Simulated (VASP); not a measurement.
# RuRh (P-6m2) in VASP: notebook, part 2 of 2

VASP 6.6.1. The steps go on from the part before.

## (4) Single point, PBEsol (biaxial strain in the a-b plane: -1.5 %, then relaxed in part)

INCAR

```
SYSTEM = RuRh
ALGO = Fast
EDIFF = 1E-7
ENCUT = 520
GGA = PS
ISIF = 2
ISMEAR = 0
LASPH = .TRUE.
LCHARG = .FALSE.
LREAL = .FALSE.
LWAVE = .FALSE.
NBANDS = 22
NELM = 80
PREC = Accurate
SIGMA = 0.1
```

KPOINTS

```
k-points
0
G
  18 18 10
  0 0 0
```

POSCAR

```
RuRh
1.0
    2.6486935021      0.0000000000      0.0000000000
   -1.3243467511      2.2938358597      0.0000000000
    0.0000000000      0.0000000000      4.3248985894
Ru Rh
1 1
Direct
    0.0000000000      0.0000000000      0.5000000000
    0.6666666667      0.3333333333      0.0000000000
```

Potentials or basis: VASP PAW PBE potentials, release 64 (Ru_pv, Rh_pv).

Launch:

```
$ cat potpaw_PBE.64/Ru_pv/POTCAR potpaw_PBE.64/Rh_pv/POTCAR > POTCAR
$ mpirun -np 1 vasp_std > vasp.out
```

OUTCAR:

```text
SYSTEM = RuRh
   EDIFF = 1E-7
   ENCUT = 520
   GGA = PS
   ISIF = 2
   ISMEAR = 0
   LASPH = .TRUE.
   LREAL = .FALSE.
   NELM = 80
   PREC = Accurate

 ion  position               nearest neighbor table
   1  0.000  0.000  0.500-   2 2.65   2 2.65   2 2.65   2 2.65   2 2.65   2 2.65
   2  0.667  0.333  0.000-   1 2.65   1 2.65   1 2.65   1 2.65   1 2.65   1 2.65

  LATTYP: Found a hexagonal cell.
 ALAT       =     2.6486935021
 C/A-ratio  =     1.6328422243

  Lattice vectors:

 A1 = (   2.6486935021,   0.0000000000,   0.0000000000)
 A2 = (  -1.3243467511,   2.2938358597,   0.0000000000)
 A3 = (   0.0000000000,   0.0000000000,   4.3248985894)

Analysis of symmetry for initial positions (statically):
=====================================================================
 Subroutine PRICEL returns:
 Original cell was already a primitive cell.

 Routine SETGRP: Setting up the symmetry group for a
 hexagonal supercell.

 Subroutine GETGRP returns: Found 12 space group operations
 (whereof 12 operations were pure point group operations)
 out of a pool of 24 trial point group operations.

The static configuration has the point symmetry D_3h.

[... 159 lines left out ...]

  energy without entropy =      -18.22902818  energy(sigma->0) =      -18.23394087

 E-fermi :  13.1259     XC(G=0): -14.5012

 val. band max:       13.1202972748   @ k =   0.4444   0.0556   0.3000
 cond. band min:      13.1265354713   @ k =   0.2778   0.0000   0.5000
 fundamental gap:      0.0062381965
 Fermi energy:        13.1259181506

 k-point     1 :       0.0000    0.0000    0.0000
  band No.  band energies     occupation
      1     -34.0413      2.00000
      2     -33.5564      2.00000
      3     -33.5564      2.00000
      4     -30.0454      2.00000
      5     -29.5371      2.00000
      6     -29.5371      2.00000
[... 589 lines left out ...]
     21      24.6158      0.00000
     22      25.3930      0.00000

 [... further k-points ...]

------------------------ aborting loop because EDIFF is reached ----------------------------------------

  FORCE on cell =-STRESS in cart. coord.  units (eV):
  Direction    XX          YY          ZZ          XY          YZ          ZX
  --------------------------------------------------------------------------------------
  -------------------------------------------------------------------------------------
  Total        1.6844439      1.6844439     -0.0051027     -0.0000000      0.0000000      0.0000000
  in kB      102.7063180    102.7063180     -0.3111269     -0.0000000      0.0000000      0.0000000
  external PRESSURE =      68.3671697 kB  Pullay stress =       0.0000000 kB

 VOLUME and BASIS-vectors are now :
 -----------------------------------------------------------------------------
  energy-cutoff  :      520.00
  volume of cell :       26.28
      direct lattice vectors                 reciprocal lattice vectors
     2.648693502  0.000000000  0.000000000     0.377544627  0.217975492  0.000000000
    -1.324346751  2.293835860  0.000000000     0.000000000  0.435950984  0.000000000
     0.000000000  0.000000000  4.324898589     0.000000000  0.000000000  0.231219294

 POSITION                                       TOTAL-FORCE (eV/Angst)
 -----------------------------------------------------------------------------------
      0.00000      0.00000      2.16245         0.000000     -0.000000      0.000000
      1.32435      0.76461      0.00000        -0.000000      0.000000      0.000000
 -----------------------------------------------------------------------------------
    total drift:                               -0.000000      0.000000      0.000000

  FREE ENERGIE OF THE ION-ELECTRON SYSTEM (eV)
  ---------------------------------------------------
  free  energy   TOTEN  =       -18.2388535558 eV

  energy  without entropy=      -18.2290281837  energy(sigma->0) =      -18.23394087
```

Run time: 52 s. Hardware: 1 thread of Intel Xeon 6975P-C (Granite Rapids), shared host; peak memory 0.23 GiB.

What came out:

* Free energy: -18.2389 eV
* Pressure: 6.8 GPa
* Band gap on the k mesh: zero (an odd number of electrons rules out a gap without spin polarisation)

Stress tensor (GPa, compression positive):
```
10.27  0.00  0.00
 0.00 10.27  0.00
 0.00  0.00 -0.03
```

Levels at points of the mesh, in eV from the Fermi level:
| k point | band 11 | band 12 | band 13 | band 14 | band 15 | band 16 | band 17 | band 18 |
| --- | --- | --- | --- | --- | --- | --- | --- | --- |
| (0.00, 0.00, 0.00) | -3.25 | -2.35 | -2.35 | -1.84 | -1.84 | 0.57 | 0.68 | 0.68 |
| (0.50, 0.00, 0.00) | -2.81 | -2.37 | -2.07 | 0.53 | 1.18 | 1.85 | 3.58 | 5.84 |
| (0.00, 0.00, 0.50) | -3.44 | -3.22 | -3.02 | -3.02 | -0.42 | -0.42 | 0.32 | 0.32 |
| (0.50, 0.00, 0.50) | -1.93 | -1.12 | -0.35 | 0.20 | 0.60 | 1.85 | 2.79 | 3.17 |

Caveat: the cell differs from its parent crystal (biaxial strain in the a-b plane: -1.5 %, then relaxed in part); the cell stands under pressure; the PAW data sets were made with another functional, which shifts forces and pressure a little.

## (5) Single point, PBEsol (biaxial strain in the a-b plane: -1.5 %)

INCAR

```
SYSTEM = RuRh
PREC = Accurate ; ENCUT = 520
EDIFF = 1E-6 ; ISMEAR = 0
SIGMA = 0.1 ; LREAL = .FALSE.
LASPH = .TRUE. ; NELM = 100
ALGO = Normal ; ISIF = 2
LWAVE = .FALSE. ; LCHARG = .FALSE.
GGA = PS ; NBANDS = 22
```

KPOINTS

```
regular mesh
0
G
  18 18 10
  0 0 0
```

Edit POSCAR of step 4 so:

```diff
@@ -4,3 +4,3 @@
    -1.3243467511      2.2938358597      0.0000000000
-    0.0000000000      0.0000000000      4.3248985894
+    0.0000000000      0.0000000000      4.3209730136
 Ru Rh
```

Launch:

```
$ cat potpaw_PBE.64/Ru_pv/POTCAR potpaw_PBE.64/Rh_pv/POTCAR > POTCAR
$ mpirun -np 1 vasp_std > vasp.out
```

Wall time 1.8 min (1 thread of Intel Xeon 8259CL, shared host); peak memory 0.24 GiB.

It converged, with:

| Item | Value |
| --- | --- |
| Free energy | -18.2388 eV |
| Pressure | 7.1 GPa |
| Band gap on the k mesh | zero (an odd number of electrons rules out a gap without spin polarisation) |

Stress tensor (GPa, compression positive):
```
10.43  0.00  0.00
 0.00 10.43  0.00
 0.00  0.00  0.51
```

Levels at points of the mesh, in eV from the Fermi level:
```csv
k point,band 11,band 12,band 13,band 14,band 15,band 16,band 17,band 18
"(0.00, 0.00, 0.00)",-3.26,-2.35,-2.35,-1.85,-1.85,0.58,0.67,0.67
"(0.50, 0.00, 0.00)",-2.81,-2.37,-2.07,0.53,1.19,1.85,3.58,5.85
"(0.00, 0.00, 0.50)",-3.44,-3.21,-3.03,-3.03,-0.42,-0.42,0.32,0.32
"(0.50, 0.00, 0.50)",-1.94,-1.12,-0.36,0.20,0.60,1.85,2.79,3.17
```

Caveat: the cell differs from its parent crystal (biaxial strain in the a-b plane: -1.5 %); the cell stands under pressure; the PAW data sets were made with another functional, which shifts forces and pressure a little.

## (6) Summary

| cell | gap on the mesh (eV) | pressure (GPa) |
| --- | --- | --- |
| a = 2.608, b = 2.608, c = 4.360 Å, angles 90.0, 90.0, 120.0°, 2 atoms | none | 15.8 |
| a = 2.608, b = 2.608, c = 4.371 Å, angles 90.0, 90.0, 120.0°, 2 atoms | none | 14.8 |
| a = 2.649, b = 2.649, c = 4.325 Å, angles 90.0, 90.0, 120.0°, 2 atoms | none | 6.8 |
| a = 2.649, b = 2.649, c = 4.321 Å, angles 90.0, 90.0, 120.0°, 2 atoms | none | 7.1 |

Alike in all rows: task single point; level PBEsol; potentials or basis VASP PAW PBE potentials, release 64 (Ru_pv, Rh_pv); no spin polarisation; k mesh 18 × 18 × 10; cutoff (eV) 520; smearing gaussian 0.1 eV.

Caveats: the cell stands under pressure; the PAW data sets were made with another functional, which shifts forces and pressure a little.

Absolute energies hang on the potentials; compare differences alone.
